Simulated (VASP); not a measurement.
# Si30P (a cell with a defect) in VASP: notebook

The runs below take Si30P (a cell with a defect) through single point, with LDA, PBE.

Everything below comes from runs of VASP 6.6.1. Logs are shortened: lines on timing, memory, paths and dates and some standing lists are left out, and cuts for length are marked.

## (1) The cell of the first run

The cell holds a defect, 31 atoms: a = 9.474 Å, b = 9.474 Å, c = 9.474 Å, α = 109.47°, β = 109.47°, γ = 109.47°.

## (2) Single point, LDA

INCAR reads:

```
PREC = Accurate
ENCUT = 400
EDIFF = 1E-6
ISMEAR = -1
SIGMA = 0.01
LREAL = Auto
LASPH = T
NELM = 120
ALGO = Normal
ISIF = 2
LWAVE = F
LCHARG = F
GGA = CA
NBANDS = 84
NELECT = 126.0
GGA_COMPAT = F
```

KPOINTS reads:

```
Automatic mesh
0
Gamma
  1 1 1
  0.25 0.25 0.25
```

POSCAR reads:

```
Si30P
1.0
   -5.4700139511      5.4700139511      5.4700139511
    5.4700139511     -5.4700139511      5.4700139511
    5.4700139511      5.4700139511     -5.4700139511
Si P
30 1
Direct
    0.0053351416      0.0173755836      0.2521356952
   -0.0065960760      0.2431429430     -0.0060235893
    0.0067380834      0.5028048716      0.7512139246
    0.0004172014      0.7465613291      0.4994687227
    0.2496740191     -0.0004739797     -0.0004887762
    0.2524739759      0.2647040591      0.7460971514
    0.2476240844      0.7411730948      0.2594061411
    0.4879602315     -0.0182848163      0.7397567569
    0.5096145040      0.2545247608      0.4992805201
    0.5021371527      0.4976393095      0.2570140904
    0.4989376059      0.7487607318      0.0048276798
    0.7522436482     -0.0017366973      0.4993091729
    0.7550653828      0.2509212392      0.2474781773
    0.7495563457      0.4993192801     -0.0007968021
    0.7442259661      0.7399305635      0.7414845481
    0.0051890839      0.0036674355      0.4992341470
    0.0184779600      0.2839965648      0.2616331596
   -0.0006749981      0.4972307940     -0.0028085630
   -0.0020503801      0.7488432166      0.7497220840
    0.2514259583      0.0010102407      0.2538117363
    0.2491321349      0.2522827448     -0.0018443403
    0.2562129541      0.5223614653      0.7371350218
    0.2345849086      0.7057832944      0.5000549834
    0.5015851033     -0.0003434814      0.0017242357
    0.4970449794      0.2467387446      0.7448678296
    0.4995264946      0.7473746564      0.2555841821
    0.7433331210     -0.0087597951      0.7431033474
    0.7575758382      0.2506502389      0.4992729850
    0.7478118118      0.4984909055      0.2490750010
    0.7501892430      0.7531550718      0.0002489848
    0.4977278458      0.4943656071      0.4991920430
```

Potentials or basis: VASP PAW LDA potentials, release 64 (Si, P).

On the command line:

```
> cat potpaw_LDA.64/Si/POTCAR potpaw_LDA.64/P/POTCAR > POTCAR
> mpirun -np 1 vasp_std > vasp.out
```

OUTCAR:

```text
PREC = Accurate
   ENCUT = 400
   EDIFF = 1E-6
   ISMEAR = -1
   LREAL = Auto
   LASPH = T
   NELM = 120
   ISIF = 2
   GGA = CA
   NELECT = 126.0

 ion  position               nearest neighbor table
   1  0.005  0.017  0.252-  20 2.38  16 2.39  30 2.44  17 2.46
   2  0.993  0.243  0.994-  17 2.35  27 2.38  18 2.38  21 2.38
   3  0.007  0.503  0.751-  22 2.36  19 2.36  18 2.37  28 2.38
   4  0.000  0.747  0.499-  19 2.37  29 2.37  23 2.37  16 2.42
   5  0.250  1.000  1.000-  19 2.38  24 2.38  20 2.40  21 2.40
   6  0.252  0.265  0.746-  25 2.38  16 2.39  21 2.44  22 2.46
[... 8 lines left out ...]
  15  0.744  0.740  0.741-  31 2.32  19 2.35  27 2.38  30 2.39
  16  0.005  0.004  0.499-  12 2.38   1 2.39   6 2.39   4 2.42
  17  0.018  0.284  0.262-   2 2.35  13 2.36   1 2.46
  18  0.999  0.497  0.997-   3 2.37   2 2.38  14 2.38   7 2.39
  19  0.998  0.749  0.750-  15 2.35   3 2.36   4 2.37   5 2.38
  20  0.251  0.001  0.254-   1 2.38   9 2.39   5 2.40   7 2.47
  21  0.249  0.252  0.998-   2 2.38  10 2.39   5 2.40   6 2.44
  22  0.256  0.522  0.737-  11 2.35   3 2.36   6 2.46
  23  0.235  0.706  0.500-   4 2.37   8 2.45   7 2.45
  24  0.502  1.000  0.002-  13 2.37  11 2.38   5 2.38   8 2.39
  25  0.497  0.247  0.745-   6 2.38   9 2.39  14 2.40   8 2.47
  26  0.500  0.747  0.256-  12 2.36  11 2.38  10 2.38   7 2.38
  27  0.743  0.991  0.743-  12 2.36   2 2.38  15 2.38   8 2.38
  28  0.758  0.251  0.499-   9 2.36  12 2.37  13 2.38   3 2.38
  29  0.748  0.498  0.249-  10 2.35  13 2.36   4 2.37  14 2.38
  30  0.750  0.753  0.000-  11 2.38  15 2.39  14 2.40   1 2.44
  31  0.498  0.494  0.499-   9 2.31  10 2.32  15 2.32

  LATTYP: Found a body centered cubic cell.
 ALAT       =    10.9400279022

  Lattice vectors:

 A1 = (  -5.4700139511,   5.4700139511,   5.4700139511)
 A2 = (   5.4700139511,  -5.4700139511,   5.4700139511)
 A3 = (   5.4700139511,   5.4700139511,  -5.4700139511)

Analysis of symmetry for initial positions (statically):
=====================================================================
 Subroutine PRICEL returns:
 Original cell was already a primitive cell.

 Routine SETGRP: Setting up the symmetry group for a
 body centered cubic supercell.

 Subroutine GETGRP returns: Found  1 space group operations
 (whereof  1 operations were pure point group operations)
 out of a pool of 48 trial point group operations.

The static configuration has the point symmetry C_1 .

Analysis of symmetry for dynamics (positions and initial velocities):
=====================================================================
 Subroutine PRICEL returns:
 Original cell was already a primitive cell.

 Routine SETGRP: Setting up the symmetry group for a
 body centered cubic supercell.

 Subroutine GETGRP returns: Found  1 space group operations
 (whereof  1 operations were pure point group operations)
 out of a pool of 48 trial point group operations.

The dynamic configuration has the point symmetry C_1 .

 Subroutine INISYM returns: Found  1 space group operations
 (whereof  1 operations are pure point group operations),
 and found     1 'primitive' translations

----------------------------------------------------------------------------------------

                                     Primitive cell

  volume of cell :     654.6743

  direct lattice vectors                    reciprocal lattice vectors
    -5.470013951  5.470013951  5.470013951     0.000000000  0.091407445  0.091407445
     5.470013951 -5.470013951  5.470013951     0.091407445  0.000000000  0.091407445
     5.470013951  5.470013951 -5.470013951     0.091407445  0.091407445  0.000000000

  length of vectors
     9.474342081  9.474342081  9.474342081     0.129269649  0.129269649  0.129269649

  position of ions in fractional coordinates (direct lattice)
     0.005335142  0.017375584  0.252135695
     0.993403924  0.243142943  0.993976411
     0.006738083  0.502804872  0.751213925
     0.000417201  0.746561329  0.499468723
     0.249674019  0.999526020  0.999511224
     0.252473976  0.264704059  0.746097151
[... 23 lines left out ...]
     0.750189243  0.753155072  0.000248985
     0.497727846  0.494365607  0.499192043

  ion indices of the primitive-cell ions
   primitive index   ion index
                 1           1
                 2           2
                 3           3
                 4           4
                 5           5
                 6           6
[... 23 lines left out ...]
                30          30
                31          31

----------------------------------------------------------------------------------------

 KPOINTS: Automatic mesh

Automatic generation of k-mesh.
 Grid dimensions read from file:
 generate k-points for:    1    1    1

 Generating k-lattice:

  Cartesian coordinates                     Fractional coordinates (reciprocal lattice)
     0.000000000  0.091407445  0.091407445     1.000000000  0.000000000  0.000000000
     0.091407445  0.000000000  0.091407445     0.000000000  1.000000000  0.000000000
     0.091407445  0.091407445  0.000000000     0.000000000  0.000000000  1.000000000

  Length of vectors
     0.129269649  0.129269649  0.129269649

  Shift w.r.t. Gamma in fractional coordinates (k-lattice)
     0.250000000  0.250000000  0.250000000

 Subroutine IBZKPT returns following result:
 ===========================================

 Found      1 irreducible k-points:

 Following reciprocal coordinates:
            Coordinates               Weight
  0.250000  0.250000  0.250000      2.000000
   k-points           NKPTS =      1   k-points in BZ     NKDIM =      1   number of bands    NBANDS=     84
   number of dos      NEDOS =    301   number of ions     NIONS =     31
   total plane-waves  NPLWV = 262144
   dimension x,y,z NGX =    64 NGY =   64 NGZ =   64
   dimension x,y,z NGXF=   128 NGYF=  128 NGZF=  128
   ions per type =              30   1
   NGX,Y,Z   is equivalent  to a cutoff of  11.23, 11.23, 11.23 a.u.
   NGXF,Y,Z  is equivalent  to a cutoff of  22.46, 22.46, 22.46 a.u.
 SYSTEM =  unknown system
   PREC   = accura    normal or accurate (medium, high low for compatibility)
   ISTART =      0    job   : 0-new  1-cont  2-samecut
   ICHARG =      2    charge: 1-file 2-atom 10-const
   ISPIN  =      1    spin polarized calculation?
   LNONCOLLINEAR =      F non collinear calculations
   LSORBIT =      F    spin-orbit coupling
   LASPH  =      T    aspherical Exc in radial PAW
   ENCUT  =  400.0 eV  29.40 Ry    5.42 a.u.  15.45 15.45 15.45*2*pi/ulx,y,z
   NELM   =    120;   NELMIN=  2; NELMDL= -5     # of ELM steps
   EDIFF  = 0.1E-05   stopping-criterion for ELM
   LREAL  =      T    real-space projection
   EDIFFG = 0.1E-04   stopping-criterion for IOM
   NSW    =      0    number of steps for IOM
   IBRION =     -1    ionic relax: 0-MD 1-quasi-New 2-CG
   NFREE  =      0    steps in history (QN), initial steepest desc. (CG)
   ISIF   =      2    stress and relaxation
   ISYM   =      2    0-nonsym 1-usesym 2-fastsym
   POTIM  = 0.5000    time-step for ionic-motion
   TEBEG  =    0.0;   TEEND  =   0.0 temperature during run
   PSTRESS=    0.0 pullay stress
   NELECT =     126.0000    total number of electrons
   NUPDOWN=      -1.0000    fix difference up-down
   EMIN   =  10.00;   EMAX   =-10.00  energy-range for DOS
   EFERMI =   0.00;   METHOD = LEGACY
   ISMEAR =    -1;   SIGMA  =   0.01  broadening in eV -4-tet -1-fermi 0-gaus
   EFERMI_NEDOS =   21; number of points for ismear=-14 and -15
   IALGO  =     38    algorithm
   IMIX   =      4    mixing-type and parameters
     AMIX     =   0.40;   BMIX     =  1.00
     AMIX_MAG =   1.60;   BMIX_MAG =  1.00
  volume/ion in A,a.u.               =      21.12       142.51
  Fermi-wavevector in a.u.,A,eV,Ry     =   0.945199  1.786167 12.155460  0.893401
  Thomas-Fermi vector in A             =   2.073077
   LORBIT       =      0    0 simple, 1 ext, 2 COOP (PROOUT), +10 PAW based schemes
   GGA     = CA    functional components
   LHFCALC =     F    Hartree Fock is set to
   AEXX    =    0.0000 exact exchange contribution
   IVDW    =     0    specifies the selected vdW correction
   LEPSILON=     F    determine dielectric tensor
   LRPA    =     F    only Hartree local field effects (RPA)
 non-spin polarized calculation
  energy-cutoff  :      400.00
  volume of cell :      654.67
 maximum number of plane-waves:     11872
 NGX is ok and might be reduce to    64
   NGX = 31   NGY = 31   NGZ = 31

 number of electron     125.9999996 magnetization

 Free energy of the ion-electron system (eV)
  ---------------------------------------------------
  ext. energy  EPLUGINS =         0.00000000
  ---------------------------------------------------
  free energy    TOTEN  =      -173.30642472 eV

  energy without entropy =     -173.30631829  energy(sigma->0) =     -173.30637150

 E-fermi :   5.7416     XC(G=0):  -9.4408

 val. band max:        5.6601530559   @ k =   0.2500   0.2500   0.2500
 cond. band min:       5.8229886381   @ k =   0.2500   0.2500   0.2500
 fundamental gap:      0.1628355822
 Fermi energy:         5.7415708472

 k-point     1 :       0.2500    0.2500    0.2500
  band No.  band energies     occupation
      1      -6.3967      2.00000
      2      -5.6787      2.00000
      3      -5.6753      2.00000
      4      -5.5497      2.00000
      5      -4.7190      2.00000
      6      -3.9595      2.00000
[... 67 lines left out ...]
     74       6.9034      0.00000
     75       6.9342      0.00000
 [bands above 75 left out]

------------------------ aborting loop because EDIFF is reached ----------------------------------------

  FORCE on cell =-STRESS in cart. coord.  units (eV):
  Direction    XX          YY          ZZ          XY          YZ          ZX
  --------------------------------------------------------------------------------------
  -------------------------------------------------------------------------------------
  Total       -7.9149389     -8.0956063    -15.8264548      1.3813015      6.6530231     -6.4593037
  in kB      -19.3701442    -19.8122897    -38.7319114      3.3804441     16.2818714    -15.8077840
  external PRESSURE =     -25.9714485 kB  Pullay stress =       0.0000000 kB

 VOLUME and BASIS-vectors are now :
 -----------------------------------------------------------------------------
  energy-cutoff  :      400.00
  volume of cell :      654.67
      direct lattice vectors                 reciprocal lattice vectors
    -5.470013951  5.470013951  5.470013951     0.000000000  0.091407445  0.091407445
     5.470013951 -5.470013951  5.470013951     0.091407445  0.000000000  0.091407445
     5.470013951  5.470013951 -5.470013951     0.091407445  0.091407445  0.000000000

 POSITION                                       TOTAL-FORCE (eV/Angst)
 -----------------------------------------------------------------------------------
      1.44505      1.31332     -1.25496        -0.011610      0.029026     -0.010224
      1.33313      9.54100      1.32686         0.002489      0.000701      0.009012
      6.82264      1.39566     -1.32194         0.003483     -0.013882      0.006274
      6.81352     -1.34932      1.35388        -0.011381      0.012598     -0.026594
      9.56904      1.36564      1.36580        -0.010137     -0.001584     -0.004288
      4.14806      4.01426     -1.25219        -0.028938      0.012509     -0.011962
[... 23 lines left out ...]
      0.01759     -0.01486      8.22195        -0.010078     -0.015006     -0.014373
      2.71220      2.74898      2.69618        -0.062792      0.066542      0.065814
 -----------------------------------------------------------------------------------
    total drift:                                0.001914     -0.003787     -0.005564

  FREE ENERGIE OF THE ION-ELECTRON SYSTEM (eV)
  ---------------------------------------------------
  free  energy   TOTEN  =      -173.3064247167 eV

  energy  without entropy=     -173.3063182923  energy(sigma->0) =     -173.30637150
```

Wall time 70 s (1 thread of Intel Xeon 8481C, shared host); peak memory 0.42 GiB.

Results:

```
Free energy   : -173.3064 eV
Largest force : 0.113 eV/Å
```

Forces in eV/Å, atoms in the order of the input:
```
Si  -0.012  0.029 -0.010
Si   0.002  0.001  0.009
Si   0.003 -0.014  0.006
Si  -0.011  0.013 -0.027
Si  -0.010 -0.002 -0.004
Si  -0.029  0.013 -0.012
Si  -0.032  0.006  0.001
Si  -0.005  0.029  0.000
Si   0.009 -0.010  0.018
Si   0.009  0.013  0.002
Si  -0.001 -0.004  0.011
Si   0.001 -0.002 -0.006
Si   0.014 -0.003  0.003
Si  -0.003  0.005 -0.003
Si  -0.014 -0.006  0.001
Si   0.017 -0.017  0.005
Si  -0.045 -0.063 -0.052
Si   0.005  0.003 -0.007
Si  -0.004 -0.005 -0.011
Si   0.022 -0.021  0.022
Si   0.015  0.015 -0.013
Si   0.065  0.044 -0.057
Si   0.059 -0.067  0.067
Si  -0.001 -0.002 -0.005
Si   0.021 -0.018  0.022
Si   0.003  0.013  0.001
Si  -0.014 -0.003  0.000
Si   0.004 -0.002 -0.001
Si   0.004  0.004 -0.010
Si  -0.010 -0.015 -0.014
P   -0.063  0.067  0.066
```

Caveat: the k points lie up to 0.81 Å⁻¹ apart, too coarse for converged energies, forces and pressures; the cell carries a net charge on a neutralising background, which shifts energy and pressure; the cell is charged against a uniform background, so pressure and absolute levels hang on convention.

(Part 1 of 2 ends here.)
